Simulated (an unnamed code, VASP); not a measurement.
# PtS2: VASP beside the unnamed code

Aim: how closely do two programs agree when they are given the same cell, functional and k mesh? The cell is taken from a series of runs on this material, whose earlier steps may have relaxed, scaled, displaced or heated it; both programs get it as it stands.

Program: the unnamed code. Level of theory: plane waves, with VASP 6.6.1 beside it; PBE with D3(BJ). Results are calculated unless marked as measured.

### Step 1. Set-up

It takes space group P-3m1 (No. 164, trigonal). Conventional cell: a = 3.591 Å, b = 3.591 Å, c = 4.571 Å, α = 90.00°, β = 90.00°, γ = 120.00°. Nearest to S lie 3 Pt at 2.39 Å. Nearest to Pt lie 6 S at 2.39 Å. Farther neighbours and most contacts between anions are not listed.

Structure file:

```cif
data_structure
_symmetry_space_group_name_H-M 'P-3m1'
_symmetry_Int_Tables_number 164
_cell_length_a 3.5911
_cell_length_b 3.5911
_cell_length_c 4.5706
_cell_angle_alpha 90.000
_cell_angle_beta 90.000
_cell_angle_gamma 120.000
_cell_volume 51.05
loop_
_atom_site_label
_atom_site_type_symbol
_atom_site_symmetry_multiplicity
_atom_site_Wyckoff_symbol
_atom_site_fract_x
_atom_site_fract_y
_atom_site_fract_z
_atom_site_occupancy
S1 S 2 d 0.33333 0.66667 0.26227 1
Pt1 Pt 1 a 0.00000 0.00000 0.00000 1
```

### Step 2. The unnamed code: zone-centre phonons, PBE with D3(BJ)

The unnamed code runs on its PAW soft_1 files.

Second derivatives magnify differences that forces hide, and they need a tight electronic threshold.

input.yaml reads:

```yaml
crystal:
  lattice:
    - [3.5910984962, 0.0, 0.0]
    - [-1.7955492481, 3.1099825252, 0.0]
    - [0.0, 0.0, 4.5706249104]
  atoms:
    - { symbol: S, position: [0.3333333334, 0.6666666666, 0.262266739] }
    - { symbol: S, position: [0.6666666666, 0.3333333334, 0.737733261] }
    - { symbol: Pt, position: [0.0, 0.0, 0.0] }
kpoints:
  mp_grid: { grid: [12, 12, 8] }
hamiltonian:
  xc: pbe
  dispersion: d3bj
  pseudopotentials: { kind: paw, paw: { folder: soft_1 } }
scf:
  occupations: { method: gaussian, width: 0.01 }
output:
  eigenvalues: true
phonons:
  method: dfpt
```

On the command line:

```console
$ dft run input.yaml --threads 4 --pin off --max-ram 10240MiB --backend cpu --events-out ev --progress --plain --runs-dir out
```

Numbers of over 12 decimals in the logs are rounded to 6 here.

What it wrote:

```text
Engine: dft, aarch64-unknown-linux-gnu
Pseudopotentials: kind: paw
Pseudopotential: S, paw, valence charge 6, recommended cutoff 420 eV (normal), soft_1/S.paw
Pseudopotential: Pt, paw, valence charge 18, recommended cutoff 420 eV (normal), soft_1/Pt.paw
Functional definition: PBE
  parameter kappa = 0.804
  parameter beta = 0.066725
  exchange = pbe_x(kappa = kappa, mu = beta*pi^2/3)
  correlation = pbe_c(beta = beta)
Crystal: 3 atoms, lattice volume = 51.046 Å³
Basis set: ecut = 420 eV, 999 PW (Γ), exchange–correlation on 50×50×64 points (8 copies of the dense FFT grid, shifted against one another)
Bands: 19, of which v1, the nominal top of the filled ones, is band 15 counted from 1 (14 counted from 0)
Symmetry: 12 space group operations
k-points: 320 of 1152 (irreducible under 2 space group operations, time reversal used)
Non-local potential: S, projectors of the file, l = 0: 2, l = 1: 2, l = 2: 1
Non-local potential: Pt, projectors of the file, l = 0: 3, l = 1: 2, l = 2: 2, l = 3: 1
PAW form: soft (Blöchl's): semilocal exchange-correlation on the pseudo side does not see the compensation charge
PAW one-centre angular grid: S, 110 points (default); XC on 64 Gauss nodes
PAW one-centre angular grid: Pt, 590 points (default); XC on 64 Gauss nodes
Initial density: superposition of atomic densities (chi_scale 0.1, normalization cell, long waves kept (reshape's long-wave potential 0.01 eV rms))
Initial wavefunctions: pseudopotential atomic-orbital guess
Functional: x = pbe(κ = 0.804, μ = 0.219515), c = pbe(β = 0.066725)
SCF iter   1: F=—  HF=-14331.660334 eV  |F-HF|=—  |Δ(HF+E_count)|=         —  Δρ=7.86e-2  dr2=2.78e0  ethr=3.10e-3  ⟨swp⟩=6.4  Hψ=33847  notcnv=0
preconditioner: auto → Resta (q_TF=auto, 2.497 Å⁻¹)  ε∞=7.4  [insulator: Δε(μ)=0.558 eV  Ē_g=9.628 eV  σ=0.010 eV  W_gap=1.00  n_scr=20 (ndim 8)  ℏωp=24.4 eV  f_vac=0.000  D(μ)=0.00/eV (n_scr^D=0)  ε∞_Penn≈7.4]
SCF iter   2: F=—  HF=-14331.245349 eV  |F-HF|=—  |Δ(HF+E_count)|=   4.15e-1  Δρ=3.72e-2  dr2=5.65e-1  ethr=3.10e-3  ⟨swp⟩=2.5  Hψ=11201  notcnv=0
SCF iter   3: F=—  HF=-14331.155798 eV  |F-HF|=—  |Δ(HF+E_count)|=   8.96e-2  Δρ=5.07e-3  dr2=7.51e-3  ethr=1.88e-3  ⟨swp⟩=2.5  Hψ=9463  notcnv=0
SCF iter   4: F=—  HF=-14331.157167 eV  |F-HF|=—  |Δ(HF+E_count)|=   1.37e-3  Δρ=6.96e-4  dr2=2.41e-4  ethr=2.50e-5  ⟨swp⟩=2.2  Hψ=13019  notcnv=0  defer=1
SCF iter   5: F=—  HF=-14331.157354 eV  |F-HF|=—  |Δ(HF+E_count)|=   1.87e-4  Δρ=1.84e-4  dr2=2.04e-5  ethr=8.05e-7  ⟨swp⟩=2.0  Hψ=10891  notcnv=0  defer=1
SCF iter   6: F=—  HF=-14331.157371 eV  |F-HF|=—  |Δ(HF+E_count)|=   1.66e-5  Δρ=4.07e-5  dr2=7.28e-7  ethr=6.79e-8  ⟨swp⟩=2.0  Hψ=9363  notcnv=0  defer=1
SCF iter   7: F=—  HF=-14331.157375 eV  |F-HF|=—  |Δ(HF+E_count)|=   4.26e-6  Δρ=6.32e-6  dr2=1.80e-8  ethr=2.43e-9  ⟨swp⟩=2.0  Hψ=9600  notcnv=0  defer=1
SCF iter   8: F=—  HF=-14331.157375 eV  |F-HF|=—  |Δ(HF+E_count)|=   3.67e-8  Δρ=1.36e-6  dr2=1.28e-9  ethr=6.00e-11  ⟨swp⟩=2.3  Hψ=10530  notcnv=0  defer=1
SCF iter   9: F=—  HF=-14331.157375 eV  |F-HF|=—  |Δ(HF+E_count)|=   1.56e-9  Δρ=3.26e-7  dr2=7.20e-11  ethr=4.26e-12  ⟨swp⟩=2.0  Hψ=9452  notcnv=0  defer=1
SCF iter  10: F=-14331.157375 eV  HF=-14331.157375 eV  |F-HF|=9.09e-12  |Δ(HF+E_count)|=  3.64e-11  Δρ=8.13e-8  dr2=3.28e-12  ethr=1.00e-12  ⟨swp⟩=7.0  Hψ=30370  notcnv=0
SCF 1 converged in 10 iterations: F = -14331.157375 eV  dr2 = 3.28e-12
  greatest PAW one-centre occupation: 1.000 electrons in one spin orbital (limit 2), on the Pt atom at site 2 (counted from 0), in its partial waves of l = 0
DFPT response loops at Γ: preconditioner auto → Kerker (q_TF=auto, 2.497 Å⁻¹) (partly filled bands, converged f_vac=0.001); β = 1.00, the filter's whole step (`scf.mixing.beta` (0.50) is not read by the response loops under this deck's `scf.mixing.preconditioner`; to damp them name `kerker` or `kerker_dos`, under which they read `scf.mixing.beta`, and type it under 1.00, their step now; both keys bind the ground state too); Broyden in place of MSR1
SCF converged after 10 iterations
Free energy (F): -14331.157375 eV
Harris-Foulkes:  -14331.157375 eV  (|F-HF|=9.09e-12)
Internal energy: -14331.157357 eV  (E = F + TS)
E sigma→0 (E₀):  -14331.157366 eV
Entropy (-TS):   -0.000018 eV (-0.006 meV/atom)
Fermi energy:    12.774957 eV
--- Per-component energies (eV) ---
  E_band       = -279.616604
  E_kinetic    = 807.042283
  E_local      = -2699.199852  (includes V_loc(G=0)·N_el)
  E_nonlocal   = 272.156014
  E_hartree    = 1057.024542
  E_xc         = -410.234444
  E_vxc        = -437.088202  (∫ρ·V_xc dr)
  E_paw        = -10700.504433  (= ΣΔE_a)
  E_vpaw       = -336.577047  (= ΣTr[D̂ρ^β])
  E_aug_tail   = 0.001114  (compensation charges beyond the density's cutoff)
  E_ewald      = -2656.064948
  E_disp       = -1.377633  (pairwise vdW)
  E_smearing   = -0.000018  (= −TS)
  E_closure    = 0.000000  (closes the sum)
  Σ components = -14331.157375   (vs F -14331.157375, Δ=0.00e0)
--- Band table (eV; the first three rows and the last of 320) ---
  k-point 0: bands = [... 11 lower, 10.2572, 11.1052, 11.1052, 12.8791, 13.7772, 13.7772, 16.1679, 17.7229]
  k-point 1: bands = [... 11 lower, 10.2218, 11.0005, 11.0005, 12.5597, 13.9535, 13.9535, 16.3635, 18.0418]
  k-point 2: bands = [... 11 lower, 10.0743, 10.7742, 10.7742, 11.8890, 14.3758, 14.3758, 16.9112, 18.7284]
  k-point 319: bands = [... 11 lower, 9.1424, 9.4412, 9.8723, 10.4810, 14.2186, 14.5436, 18.8102, 19.1797]
--- Phonons (Γ-DFPT): 4 representative perturbations + reference, on 320 of 1152 k-points (Σ response iterations 12) ---
  k mesh reduced under 2 symmetry operations, with k and −k counted as one. Each operation leaves every solved perturbation unchanged. A smaller set is not used because it would not reduce the number of displacements times k-points to solve
  ASR residual: 1.147e-5 → 0.000e0 eV/Å²; symmetrization residual: 7.396e-6 eV/Å²
  pairwise dispersion correction: d3bj (s6 = 1.0, s8 = 0.7875, a1 = 0.4289, a2_bohr = 4.4407), with the weights of each atom's references fixed at the reference crystal's, and the forces and stress that the weights' published response gives there kept as a pressure on the atom's counted neighbours (hamiltonian.dispersion)
  ASR residual per site (eV/Å²): 1.02e-5 1.02e-5 1.15e-5
  Γ frequencies (cm⁻¹): 0.00 0.00 0.00 289.81 289.81 303.43 303.43 320.46 334.36
  non-analytic LO–TO correction: not included (Born effective charges unavailable; polar crystals: no LO–TO splitting at Γ)
```

Run time: 37 s. Hardware: 4 threads of Arm Neoverse V1, shared host; peak memory 1.1 GiB.

(Continued in part 2 of 2.)

[Lines on the potential files, build, host, timing and source positions are cut from VASP's logs without a mark.]

[Logs are printed without paths, hosts, clocks, repeated set-up lines and the standing remarks that a program may print on its own settings, such as how far it seeks lower states.]

[Hosts, paths, dates, database ids (printed as entryN), source tags and the programs' standing remarks are cut or masked in the printed files.]

[VASP runs that did not converge can be left out without a line of their own.]
